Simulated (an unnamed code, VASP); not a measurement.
# PIr2: VASP beside the unnamed code, part 2 of 2

Wanted: the spread between two codes on one cell, functional and k mesh.

VASP 6.6.1 and the unnamed code.

So far: The structure; the unnamed code: relaxation of cell and atoms, r2SCAN with rVV10.

The database entry behind the starting cell differs from later determinations by our own check (0.1 to 0.3 % short, probably kX units), so it need not match the best structure at ambient conditions.

## 3. VASP: relaxation of cell and atoms, r2SCAN with rVV10

Level of this step: r2SCAN with rVV10; plane waves and PAW (Ir, P) (VASP).

The same cell, functional, mesh and smearing now go to VASP, with its own data sets and cutoff.

Lines of VASP's logs that name or quote its potential files are left out.

Contents of INCAR:

```
SYSTEM = PIr2
PREC = Accurate
ENCUT = 450
EDIFF = 1E-06
NELM = 100
ISMEAR = 1
SIGMA = 0.1
LREAL = .FALSE.
ALGO = Normal
METAGGA = R2SCAN
LUSE_VDW = .TRUE.
IVDW_NL = 2
BPARAM = 11.95
CPARAM = 0.0093
LASPH = .TRUE.
NBANDS = 17
LORBIT = 11
LWAVE = .FALSE.
LCHARG = .FALSE.
KPAR = 2
IBRION = 2
NSW = 50
ISIF = 3
EDIFFG = -0.01
```

Contents of POSCAR:

```
PIr2
1.0
    0.0000000000      2.7675000000      2.7675000000
    2.7675000000      0.0000000000      2.7675000000
    2.7675000000      2.7675000000      0.0000000000
Ir P
2 1
Direct
    0.7500000000      0.7500000000      0.7500000000
    0.2500000000      0.2500000000      0.2500000000
    0.0000000000      0.0000000000      0.0000000000
```

Contents of KPOINTS:

```
Automatic mesh
0
Gamma
8 8 8
0 0 0
```

The projector-augmented-wave data sets are Ir and P (PBE family, release 64).

Run with:

```
$ mpirun -np 2 vasp_std
```

Numbers of over 12 decimals in the logs are rounded to 6 here.

The program printed:

```text
[banner, memory and clock lines left out]
running    2 mpi-ranks, on    1 nodes
 distrk:  each k-point on    1 cores,    2 groups
 distr:  one band on    1 cores,    1 groups

 POSCAR found type information on POSCAR IrP
 POSCAR found :  2 types and       3 ions
|                                                                             |
|               ----> ADVICE to this user running VASP <----                  |
|                                                                             |
|     You have switched on vdW-DFT.                                           |
|     This routine was written and supplied by Jiri Klimes. We recommend      |
|     that you carefully read and cite the following publications:            |
|       J. Klimes, D.R. Bowler, A. Michelides                                 |
|          J. Phys.: Cond Matt. 22 022201 (2010)                              |
|       J. Klimes, D.R. Bowler, A. Michelides                                 |
|          Phys. Rev. B. 83, 195131 (2011)                                    |
|     and references therein.                                                 |
|                                                                             |

|                                                                             |
|               ----> ADVICE to this user running VASP <----                  |
|                                                                             |
|     You enforced a specific xc type in the INCAR file but a different       |
|     [... a line on the potential file left out ...]
|     I HOPE YOU KNOW WHAT YOU ARE DOING!                                     |
|                                                                             |

 LDA part: xc-table for (None), standard interpolation
 POSCAR, INCAR and KPOINTS ok, starting setup
 FFT: planning ... GRIDC
 FFT: planning ... GRID_SOFT
 FFT: planning ... GRID
 WAVECAR not read
 entering main loop
       N       E                     dE             d eps       ncg     rms          rms(c)
Total rVV10 correction in eV:      0.3710798    30.3482851
Total rVV10 correction in eV:      0.3710798    30.3482851
DAV:   1     0.800200471521E+02    0.80020E+02   -0.97232E+03   986   0.115E+03
DAV:   2    -0.111137426725E+03   -0.19116E+03   -0.18170E+03   988   0.338E+02
DAV:   3    -0.120149115110E+03   -0.90117E+01   -0.88379E+01  1299   0.785E+01
DAV:   4    -0.120318441564E+03   -0.16933E+00   -0.16898E+00  1192   0.109E+01
DAV:   5    -0.120321914714E+03   -0.34731E-02   -0.34725E-02  1379   0.145E+00    0.259E+01
Total rVV10 correction in eV:      0.3488859    30.3482852
Total rVV10 correction in eV:      0.3488859    30.3482852
DAV:   6    -0.114834088385E+03    0.54878E+01   -0.48572E+00  1294   0.254E+01    0.987E+00
Total rVV10 correction in eV:      0.3486923    30.3482852
Total rVV10 correction in eV:      0.3486923    30.3482852
DAV:   7    -0.114789834666E+03    0.44254E-01   -0.20671E-01  1254   0.493E+00    0.572E+00
Total rVV10 correction in eV:      0.3461008    30.3482852
Total rVV10 correction in eV:      0.3461008    30.3482852
DAV:   8    -0.114774760469E+03    0.15074E-01   -0.24158E-02  1063   0.128E+00    0.553E-01
Total rVV10 correction in eV:      0.3457985    30.3482852
Total rVV10 correction in eV:      0.3457985    30.3482852
DAV:   9    -0.114773790215E+03    0.97025E-03   -0.36605E-03  1417   0.727E-01    0.310E-01
Total rVV10 correction in eV:      0.3456386    30.3482852
Total rVV10 correction in eV:      0.3456386    30.3482852
DAV:  10    -0.114773921914E+03   -0.13170E-03   -0.44974E-04  1232   0.216E-01    0.997E-02
Total rVV10 correction in eV:      0.3456710    30.3482852
Total rVV10 correction in eV:      0.3456710    30.3482852
DAV:  11    -0.114773915473E+03    0.64416E-05   -0.10754E-05  1319   0.308E-02    0.117E-02
Total rVV10 correction in eV:      0.3456930    30.3482852
Total rVV10 correction in eV:      0.3456930    30.3482852
DAV:  12    -0.114773912252E+03    0.32204E-05   -0.26400E-06   971   0.163E-02    0.366E-03
Total rVV10 correction in eV:      0.3456886    30.3482852
Total rVV10 correction in eV:      0.3456886    30.3482852
DAV:  13    -0.114773912294E+03   -0.41532E-07   -0.64291E-07   611   0.117E-02
Total rVV10 correction in eV:      0.3456880    30.3482852
Total rVV10 correction in eV:      0.3456880    30.3482852
Total rVV10 correction in eV:      0.3456885    30.3482852
Total rVV10 correction in eV:      0.3456885    30.3482852
   1 F= -.11477391E+03 E0= -.11477447E+03  d E =-.114774E+03
 curvature:   0.00 expect dE= 0.000E+00 dE for cont linesearch  0.000E+00
 trial: gam= 0.00000 g(F)=  0.508E-47 g(S)=  0.203E-01 ort = 0.000E+00 (trialstep = 0.100E+01)
 search vector abs. value=  0.203E-01
 bond charge predicted
       N       E                     dE             d eps       ncg     rms          rms(c)
Total rVV10 correction in eV:      0.3469502    30.3482852
Total rVV10 correction in eV:      0.3469502    30.3482852
DAV:   1    -0.114863005178E+03   -0.89093E-01   -0.36513E+00  1009   0.243E+01    0.300E+00
Total rVV10 correction in eV:      0.3545309    30.3482855
Total rVV10 correction in eV:      0.3545309    30.3482855
DAV:   2    -0.114760201293E+03    0.10280E+00   -0.32880E-01  1163   0.685E+00    0.968E-01
Total rVV10 correction in eV:      0.3560978    30.3482855
Total rVV10 correction in eV:      0.3560978    30.3482855
DAV:   3    -0.114755882769E+03    0.43185E-02   -0.12981E-02  1070   0.907E-01    0.558E-01
Total rVV10 correction in eV:      0.3571313    30.3482855
Total rVV10 correction in eV:      0.3571313    30.3482855
DAV:   4    -0.114754505832E+03    0.13769E-02   -0.53306E-03  1034   0.428E-01    0.178E-01
Total rVV10 correction in eV:      0.3569192    30.3482855
Total rVV10 correction in eV:      0.3569192    30.3482855
DAV:   5    -0.114754459894E+03    0.45939E-04   -0.60211E-04  1220   0.220E-01    0.107E-01
Total rVV10 correction in eV:      0.3569200    30.3482855
Total rVV10 correction in eV:      0.3569200    30.3482855
DAV:   6    -0.114754460964E+03   -0.10699E-05   -0.10443E-04  1248   0.993E-02    0.474E-02
Total rVV10 correction in eV:      0.3568865    30.3482855
Total rVV10 correction in eV:      0.3568865    30.3482855
DAV:   7    -0.114754459677E+03    0.12867E-05   -0.13976E-05  1253   0.334E-02    0.736E-03
Total rVV10 correction in eV:      0.3568896    30.3482855
Total rVV10 correction in eV:      0.3568896    30.3482855
DAV:   8    -0.114754460578E+03   -0.90077E-06   -0.18218E-06   823   0.113E-02
Total rVV10 correction in eV:      0.3568895    30.3482855
Total rVV10 correction in eV:      0.3568895    30.3482855
Total rVV10 correction in eV:      0.3568910    30.3482855
Total rVV10 correction in eV:      0.3568910    30.3482855
   2 F= -.11475446E+03 E0= -.11475502E+03  d E =0.194517E-01
 trial-energy change:    0.019452  1 .order    0.018820   -0.020342    0.057983
 step:   0.2506(harm=  0.2597)  dis= 0.00000  next Energy=  -114.776452 (dE=-0.254E-02)
 bond charge predicted
       N       E                     dE             d eps       ncg     rms          rms(c)
Total rVV10 correction in eV:      0.3559509    30.3482855
Total rVV10 correction in eV:      0.3559509    30.3482855
DAV:   1    -0.114836095780E+03   -0.81636E-01   -0.20535E+00  1008   0.183E+01    0.253E+00
Total rVV10 correction in eV:      0.3503069    30.3482853
Total rVV10 correction in eV:      0.3503069    30.3482853
DAV:   2    -0.114779813320E+03    0.56282E-01   -0.16728E-01  1122   0.490E+00    0.617E-01
Total rVV10 correction in eV:      0.3489843    30.3482853
Total rVV10 correction in eV:      0.3489843    30.3482853
DAV:   3    -0.114777098010E+03    0.27153E-02   -0.82081E-03  1203   0.767E-01    0.314E-01
Total rVV10 correction in eV:      0.3483679    30.3482853
Total rVV10 correction in eV:      0.3483679    30.3482853
DAV:   4    -0.114776389482E+03    0.70853E-03   -0.23850E-03  1018   0.279E-01    0.121E-01
Total rVV10 correction in eV:      0.3484634    30.3482853
Total rVV10 correction in eV:      0.3484634    30.3482853
DAV:   5    -0.114776392065E+03   -0.25827E-05   -0.28810E-04  1242   0.176E-01    0.731E-02
Total rVV10 correction in eV:      0.3484838    30.3482853
Total rVV10 correction in eV:      0.3484838    30.3482853
DAV:   6    -0.114776394905E+03   -0.28402E-05   -0.31491E-05  1239   0.542E-02    0.359E-02
Total rVV10 correction in eV:      0.3484900    30.3482853
Total rVV10 correction in eV:      0.3484900    30.3482853
DAV:   7    -0.114776400513E+03   -0.56080E-05   -0.12576E-05  1120   0.208E-02    0.104E-02
Total rVV10 correction in eV:      0.3484918    30.3482853
Total rVV10 correction in eV:      0.3484918    30.3482853
DAV:   8    -0.114776399923E+03    0.59024E-06   -0.42615E-07   595   0.637E-03
Total rVV10 correction in eV:      0.3484904    30.3482853
Total rVV10 correction in eV:      0.3484904    30.3482853
Total rVV10 correction in eV:      0.3484894    30.3482853
Total rVV10 correction in eV:      0.3484894    30.3482853
   3 F= -.11477640E+03 E0= -.11477696E+03  d E =-.248763E-02
 curvature:  -0.13 expect dE=-0.115E-07 dE for cont linesearch -0.115E-07
 trial: gam=-0.00208 g(F)=  0.398E-46 g(S)=  0.887E-07 ort = 0.425E-04 (trialstep = 0.850E+00)
 search vector abs. value=  0.100E-09
 reached required accuracy - stopping structural energy minimisation
```

Hardware: 2 MPI ranks of AMD EPYC 9R14 (Zen 4), shared host.

OUTCAR, selected parts (step 3):

```text
ion  position               nearest neighbor table
   1  0.750  0.750  0.750-   3 2.40   3 2.40   3 2.40   3 2.40   2 2.77   2 2.77   2 2.77   2 2.77
                             2 2.77   2 2.77
   2  0.250  0.250  0.250-   3 2.40   3 2.40   3 2.40   3 2.40   1 2.77   1 2.77   1 2.77   1 2.77
                             1 2.77   1 2.77
   3  0.000  0.000  0.000-   1 2.40   1 2.40   1 2.40   1 2.40   2 2.40   2 2.40   2 2.40   2 2.40

  LATTYP: Found a face centered cubic cell.
 ALAT       =     5.5350000000

 Subroutine GETGRP returns: Found 48 space group operations
 (whereof 48 operations were pure point group operations)

The static configuration has the point symmetry O_h .

 Found     29 irreducible k-points:

   k-points           NKPTS =     29   k-points in BZ     NKDIM =     29   number of bands    NBANDS=     17

   dimension x,y,z NGX =    28 NGY =   28 NGZ =   28
   dimension x,y,z NGXF=    56 NGYF=   56 NGZF=   56

   ENCUT  =  450.0 eV  33.07 Ry    5.75 a.u.   6.77  6.77  6.77*2*pi/ulx,y,z

   NELECT =      23.0000    total number of electrons

 k-points in reciprocal lattice and weights: Automatic mesh
   0.00000000  0.00000000  0.00000000       0.002
   0.12500000  0.00000000  0.00000000       0.016
   0.25000000  0.00000000  0.00000000       0.016
   0.37500000  0.00000000  0.00000000       0.016
   0.50000000  0.00000000  0.00000000       0.008
   0.12500000  0.12500000  0.00000000       0.012
   0.25000000  0.12500000  0.00000000       0.047
   0.37500000  0.12500000  0.00000000       0.047
   0.50000000  0.12500000  0.00000000       0.047
[...]
-0.37500000  0.50000000  0.12500000       0.023
  -0.25000000  0.50000000  0.25000000       0.012

 average (electrostatic) potential at core
       1 -53.6613       2 -53.6613       3 -83.2502

 E-fermi :   9.6313

 k-point     1 :       0.0000    0.0000    0.0000
  band No.  band energies     occupation
    ...
      5       3.5963      2.00000
      6       3.5963      2.00000
      7       9.0491      2.00000
      8       9.0491      2.00000
      9       9.0491      2.00000
     10      10.4880     -0.00000
     11      11.4142     -0.00000
     12      11.4142     -0.00000
     13      14.3214      0.00000
     14      14.3214      0.00000
    ...

 k-point     2 :       0.1250    0.0000    0.0000
  band No.  band energies     occupation
    ...
      5       3.7776      2.00000
      6       3.7776      2.00000
      7       8.6341      2.00000
      8       8.7782      2.00000
      9       8.7782      2.00000
     10      10.6366     -0.00000
     11      10.6366     -0.00000
     12      10.9726     -0.00000
     13      12.7842      0.00000
     14      14.1707      0.00000
    ...

 k-point     3 :       0.2500    0.0000    0.0000
  band No.  band energies     occupation
    ...
      7       7.7244      2.00000
      8       8.0379      2.00000
      9       8.0379      2.00000
     10       9.2623      2.00000
     11       9.2623      2.00000
     12      10.1501     -0.00000
     13      12.2323      0.00000
     14      14.1714      0.00000
     15      14.1714      0.00000
     16      15.9830      0.00000
    ...

  Total        0.0013556      0.0013556      0.0013556     -0.0000000      0.0000000      0.0000000
  in kB        0.0508331      0.0508331      0.0508331     -0.0000000      0.0000000      0.0000000
  external PRESSURE =       0.0508331 kB  Pullay stress =       0.0000000 kB

  energy-cutoff  :      450.00
  volume of cell :       42.73
      direct lattice vectors                 reciprocal lattice vectors
     0.000000000  2.774742963  2.774742963    -0.180196871  0.180196871  0.180196871
     2.774742963  0.000000000  2.774742963     0.180196871 -0.180196871  0.180196871
     2.774742963  2.774742963  0.000000000     0.180196871  0.180196871 -0.180196871

 POSITION                                       TOTAL-FORCE (eV/Angst)
 -----------------------------------------------------------------------------------
      4.16211      4.16211      4.16211        -0.000000     -0.000000     -0.000000
      1.38737      1.38737      1.38737         0.000000      0.000000      0.000000
      0.00000      0.00000      0.00000        -0.000000     -0.000000     -0.000000
 -----------------------------------------------------------------------------------
    total drift:                                0.000000      0.000000     -0.000000

  FREE ENERGIE OF THE ION-ELECTRON SYSTEM (eV)
  ---------------------------------------------------
  free  energy   TOTEN  =      -114.7763999229 eV

  energy  without entropy=     -114.7780920757  energy(sigma->0) =     -114.77696397

 reached required accuracy - stopping structural energy minimisation

 total charge
# of ion       s       p       d       tot
------------------------------------------
    1        0.631   0.704   7.259   8.593
    2        0.631   0.704   7.259   8.593
    3        0.942   1.395   0.000   2.337
--------------------------------------------------
tot          2.204   2.802  14.517  19.523

[... 3 further parts left out ...]
```

CONTCAR:

```
PIr2
   1.00000000000000
     0.0000000000000000    2.7747429629478546    2.7747429629478546
     2.7747429629478546    0.0000000000000000    2.7747429629478546
     2.7747429629478546    2.7747429629478546    0.0000000000000000
  Ir              P
     2     1
Direct
     0.7500000000000000    0.7500000000000000    0.7500000000000000
     0.2500000000000000    0.2500000000000000    0.2500000000000000
     0.0000000000000000    0.0000000000000000    0.0000000000000000
```

## 4. Side by side

Known differences besides the PAW data sets themselves: VASP keeps PBE cores, the unnamed code makes them for the functional; both relaxations stop at a tolerance, which leaves soft axes loose, and VASP keeps its plane-wave basis; the data sets hold 39 valence electrons in the unnamed code (default PAW (the set named soft_2) files) and 23 in VASP; the cutoff is 500 eV in the unnamed code and 450 eV in VASP; the unnamed code adds a Pulay correction to the stress that steers its cell, VASP none. Total energies have different zeros and are not compared.

The two programs side by side:

```tsv
quantity	unnamed code	VASP	difference
volume (Å³)	42.38	42.73	-0.80 %
edge a after relaxation, in the typed setting (Å)	3.913	3.924	-0.27 %
```

The walks stopped with 0.02 GPa left in the unnamed code and 0.01 GPa in VASP; each walk ends within a tolerance, so the volume difference is uncertain by about these residues over the bulk modulus, most in soft cells.

## 5. Summary of results

| Item | Value |
| --- | --- |
| difference in volume (relaxation of cell and atoms, r2SCAN with rVV10) | -0.80 % |

The difference in volume is -0.80 % (relaxation of cell and atoms, r2SCAN with rVV10), within the 1.2 % picked in this series as the mark of a large difference, as far as the stopping tolerances let one tell. Differences of this kind measure data sets and numerical settings, not the functional's error against experiment.

[Lines on the potential files, build, host, timing and source positions are cut from VASP's logs without a mark.]

[Logs are printed without paths, hosts, clocks, repeated set-up lines and the standing remarks that a program may print on its own settings, such as how far it seeks lower states.]

[Hosts, paths, dates, database ids (printed as entryN), source tags and the programs' standing remarks are cut or masked in the printed files.]
